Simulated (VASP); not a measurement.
# Ba16AgSb8O4 (a cell with a defect) in VASP: notebook, part 2 of 2

VASP 6.6.1.

## (3) Single point, PBEsol, collinear spin

The input, INCAR:

```
SYSTEM = Ba16AgSb8O4
PREC = Accurate
ENCUT = 520
EDIFF = 1E-6
ISMEAR = 0
SIGMA = 0.01
LREAL = Auto
LASPH = .True.
NELM = 150
ALGO = Normal
ISIF = 2
LWAVE = .False.
LCHARG = .True.
ISPIN = 2
MAGMOM = 0.03 0.01 0.01 0 0.04 0.01 0 0.01 0.01 0.02 0 0 0.01 0.02 0 0 0 0.02 0 0 0.01 0.02 0 0 0 0 0 0 0.09
LORBIT = 11
NUPDOWN = 1.0
LMAXMIX = 4
GGA = PS
LELF = .True.
LVHAR = .True.
NBANDS = 142
```

The input, KPOINTS:

```
regular mesh
0
Gamma
  1 1 1
  0 0 0
```

The input, POSCAR:

```
Ba16AgSb8O4
1.0
    0.0000000000    -10.4066878700      0.0000000000
   10.4066878700      0.0000000000      0.0000000000
   -2.6016719700      2.6016719700      9.0379954000
Ba Sb O Ag
16 8 4 1
Direct
    0.3406604604      0.3489077582      0.3663536430
    0.1746419145      0.1650360648      0.6648608882
    0.2533643013      0.0042247307      0.0099698319
   -0.0020493193      0.2430026944     -0.0072114289
    0.3397665128      0.8409443730      0.3709172614
    0.1768725242      0.6730973849      0.6632363972
    0.2437541186      0.4980436526     -0.0095172467
    0.0008899685      0.7550522285     -0.0076751485
    0.8339666162      0.3788701996      0.3285382959
    0.6544487991      0.1527995105      0.6408128315
    0.7610780365      0.0073573643      0.0253000142
    0.5026781224      0.2534515682      0.0037613402
    0.8435614957      0.8060482632      0.3350149921
    0.6516424037      0.6676965948      0.6388068670
    0.7525851964      0.4968853490     -0.0229975676
    0.5039330487      0.7537593883      0.0118855534
    0.4363286632      0.4303205364      0.7352160430
    0.0769015572      0.0632769060      0.2801765246
    0.4405143601      0.9283792270      0.7430075607
    0.0826696190      0.5689980815      0.2653094332
    0.9191556405      0.4004525935      0.7084895509
    0.5698976050      0.0739972184      0.2754055498
    0.9147441281      0.9265973405      0.7259540931
    0.5538410958      0.5703794714      0.2669427523
    0.2372295594      0.2300030851     -0.0429368426
    0.2327962457      0.7301729908     -0.0570943439
    0.7615164103      0.2688465853      0.0495267634
    0.7614137251      0.7543907791      0.0444525654
    0.8671267257      0.1290044134      0.4469966321
```

Potentials or basis: VASP PAW PBE potentials, release 64 (Ba_sv, Sb, O, Ag).

Launch:

```bash
$ cat potpaw_PBE.64/Ba_sv/POTCAR potpaw_PBE.64/Sb/POTCAR potpaw_PBE.64/O/POTCAR potpaw_PBE.64/Ag/POTCAR > POTCAR
$ mpirun -np 1 vasp_gam > vasp.out
```

OUTCAR:

```text
SYSTEM = Ba16AgSb8O4
   PREC = Accurate
   ENCUT = 520
   EDIFF = 1E-6
   ISMEAR = 0
   LREAL = Auto
   LASPH = .True.
   NELM = 150
   ISIF = 2
   ISPIN = 2
   LORBIT = 11
   NUPDOWN = 1.0
   GGA = PS

 ion  position               nearest neighbor table
   1  0.341  0.349  0.366-  17 3.34  20 3.64  24 3.68  22 3.80  18 3.81   3 4.18  12 4.20   7 4.24
                             4 4.26  14 4.39   6 4.48  10 4.50   2 4.56
   2  0.175  0.165  0.665-  25 2.64  29 3.29  18 3.48  21 3.65  17 3.67  19 3.77  23 3.93   7 3.94
                            12 3.97   4 4.00   3 4.04   5 4.47   1 4.56
   3  0.253  0.004  0.010-  25 2.53  26 2.75  18 3.52  22 3.54  19 3.58   8 3.63   4 3.64  16 3.69
                            12 3.69  23 3.79   6 4.04   2 4.04   1 4.18   5 4.20
   4  0.998  0.243  0.993-  25 2.60  27 2.66  21 3.50  23 3.55  11 3.61   3 3.64  20 3.65  15 3.68
                            18 3.69   7 3.69   2 4.00   9 4.02  10 4.15   1 4.26
   5  0.340  0.841  0.371-  19 3.36  20 3.63  18 3.66  24 3.69  22 3.86  16 4.18   3 4.20   8 4.26
                             7 4.30  14 4.31  10 4.36   6 4.39   2 4.47
   6  0.177  0.673  0.663-  26 2.54  20 3.60  19 3.60  17 3.76  23 3.85   7 3.99   8 4.01  16 4.02
                             3 4.04  21 4.09   5 4.39   1 4.48  13 4.54   9 4.61
   7  0.244  0.498  0.990-  26 2.58  25 2.72  20 3.45  17 3.53  24 3.54   8 3.68  21 3.68   4 3.69
                            12 3.71  16 3.72   2 3.94   6 3.99   1 4.24   5 4.30
   8  0.001  0.755  0.992-  26 2.58  28 2.67  23 3.46  18 3.58  20 3.62   3 3.63  11 3.63  15 3.67
                             7 3.68  21 3.91   6 4.01  13 4.01  14 4.19   5 4.26
   9  0.834  0.379  0.329-  27 2.56  29 3.10  21 3.52  20 3.54  24 3.54  15 3.83  12 3.95   4 4.02
                            22 4.03  11 4.12  18 4.15  13 4.43  14 4.47   6 4.61
  10  0.654  0.153  0.641-  29 3.24  22 3.31  21 3.58  23 3.66  19 3.72  17 3.75  15 4.07  12 4.14
                             4 4.15  11 4.29   5 4.36   1 4.50
  11  0.761  0.007  0.025-  27 2.67  28 2.69  22 3.48  18 3.49  23 3.60   4 3.61   8 3.63  19 3.64
                            16 3.71  12 3.72  29 3.82  13 4.03   9 4.12  10 4.29  14 4.31
  12  0.503  0.253  0.004-  27 2.61  25 2.68  17 3.51  24 3.54  22 3.56  19 3.59   3 3.69   7 3.71
                            11 3.72  15 3.74   9 3.95   2 3.97  10 4.14   1 4.20
  13  0.844  0.806  0.335-  28 2.64  29 3.23  23 3.55  20 3.57  24 3.69  18 3.85  15 3.96  16 3.98
                             8 4.01  22 4.03  11 4.03   9 4.43  14 4.50   6 4.54
[... 537 lines left out ...]

  FORCE on cell =-STRESS in cart. coord.  units (eV):
  Direction    XX          YY          ZZ          XY          YZ          ZX
  --------------------------------------------------------------------------------------
  -------------------------------------------------------------------------------------
  Total        6.9880169      8.6565668      9.9083998     -1.0505555      1.4655789     -2.8261745
  in kB       11.4384546     14.1696490     16.2187333     -1.7196197      2.3989578     -4.6260719
  external PRESSURE =      13.9422790 kB  Pullay stress =       0.0000000 kB

 VOLUME and BASIS-vectors are now :
 -----------------------------------------------------------------------------
  energy-cutoff  :      520.00
  volume of cell :      978.81
      direct lattice vectors                 reciprocal lattice vectors
     0.000000000-10.406687870  0.000000000     0.000000000 -0.096092053  0.027661001
    10.406687870  0.000000000  0.000000000     0.096092053  0.000000000  0.027661001
    -2.601671970  2.601671970  9.037995400     0.000000000  0.000000000  0.110644004

 POSITION                                       TOTAL-FORCE (eV/Angst)
 -----------------------------------------------------------------------------------
      2.67784     -2.59202      3.31110        -0.000309      0.003935     -0.003868
     -0.01227     -0.08769      6.00901         0.005300     -0.018189     -0.095923
      0.01803     -2.61074      0.09011        -0.088312     -0.019344      0.093260
     -0.05406     -7.80245      8.97282         0.020141      0.023234     -0.007441
      7.78644     -2.57084      3.35235         0.009086      0.003835      0.018714
      5.27919     -0.11513      5.99433         0.017273     -0.013590     -0.173520
[... 21 lines left out ...]
      7.73506     -7.80814      0.40176         0.016887      0.001856     -0.026052
      0.17957     -7.86098      4.03995        -0.016690     -0.012136      0.001071
 -----------------------------------------------------------------------------------
    total drift:                               -0.001129      0.005444     -0.019971

  FREE ENERGIE OF THE ION-ELECTRON SYSTEM (eV)
  ---------------------------------------------------
  free  energy   TOTEN  =      -134.2871023932 eV

  energy  without entropy=     -134.2871023932  energy(sigma->0) =     -134.28710239

 total charge

# of ion       s       p       d       tot
------------------------------------------
    1        2.010   5.571   0.318   7.899
    2        2.009   5.584   0.326   7.918
    3        2.018   5.583   0.398   7.998
    4        2.018   5.594   0.375   7.987
    5        2.011   5.569   0.329   7.909
    6        2.009   5.585   0.315   7.910
[... 21 lines left out ...]
   28        1.557   3.384   0.000   4.941
   29        0.482   0.203   9.166   9.850
--------------------------------------------------
tot         47.850 114.201  14.935 176.986

 magnetization (x)

# of ion       s       p       d       tot
------------------------------------------
    1        0.002  -0.001   0.030   0.031
    2        0.000  -0.000   0.017   0.017
    3        0.006   0.005   0.007   0.018
    4       -0.000  -0.000   0.002   0.001
    5        0.002  -0.000   0.036   0.037
    6        0.000   0.001   0.013   0.014
[... 21 lines left out ...]
   28        0.000   0.001   0.000   0.001
   29        0.076   0.003  -0.001   0.078
--------------------------------------------------
tot          0.107   0.009   0.216   0.331
```

Wall time 9.1 min (1 thread of Intel Xeon Platinum 8259CL at 2.50GHz (Skylake/Cascade Lake), shared host); peak memory 1.4 GiB.

What came out:

```yaml
Free_energy: -134.2871 eV
Pressure: 1.4 GPa
Largest_force: 0.175 eV/Å
Net_moment: 1.00 μB per cell
Site_moments: Ba +0.03, +0.02, +0.00, +0.04, +0.01, -0.00 (each value once); Sb -0.00, +0.01, +0.02, +0.00 (each value once); O +0.00, -0.00 (each value once); Ag +0.08 μB
Valence_electrons_inside_the_program's_atomic_spheres: Ba 7.90, 7.92, 8.00, 7.99, 7.91, 7.96, 7.93, 8.02 (each value once); Sb 2.52, 2.49, 2.48, 2.50 (each value once); O 4.94, 4.95 (each value once); Ag 9.85
```

Forces in eV/Å, atoms in the order of the input:
```
Ba   0.000  0.004 -0.004
Ba   0.005 -0.018 -0.096
Ba  -0.088 -0.019  0.093
Ba   0.020  0.023 -0.007
Ba   0.009  0.004  0.019
Ba   0.017 -0.014 -0.174
Ba  -0.064  0.019  0.068
Ba   0.031  0.033  0.011
Ba   0.083 -0.005  0.148
Ba  -0.003  0.027  0.011
Ba  -0.009  0.002 -0.046
Ba   0.006  0.028 -0.012
Ba  -0.049 -0.019  0.129
Ba   0.008  0.001 -0.003
Ba  -0.015 -0.034 -0.123
Ba   0.044  0.043  0.034
Sb  -0.013  0.001 -0.015
Sb  -0.016  0.006  0.017
Sb  -0.013 -0.001 -0.017
Sb  -0.014 -0.003  0.010
Sb  -0.008 -0.001 -0.004
Sb   0.005  0.000  0.001
Sb   0.006  0.011 -0.034
Sb  -0.011  0.009  0.017
O    0.070 -0.041 -0.002
O    0.025 -0.047  0.019
O   -0.027 -0.001 -0.016
O    0.017  0.002 -0.026
Ag  -0.017 -0.012  0.001
```

Caveat: the k points lie up to 0.70 Å⁻¹ apart; the PAW data sets were made with another functional, which shifts forces and pressure a little; the total moment is fixed, so each spin has its own Fermi level and the state may be an excited one.
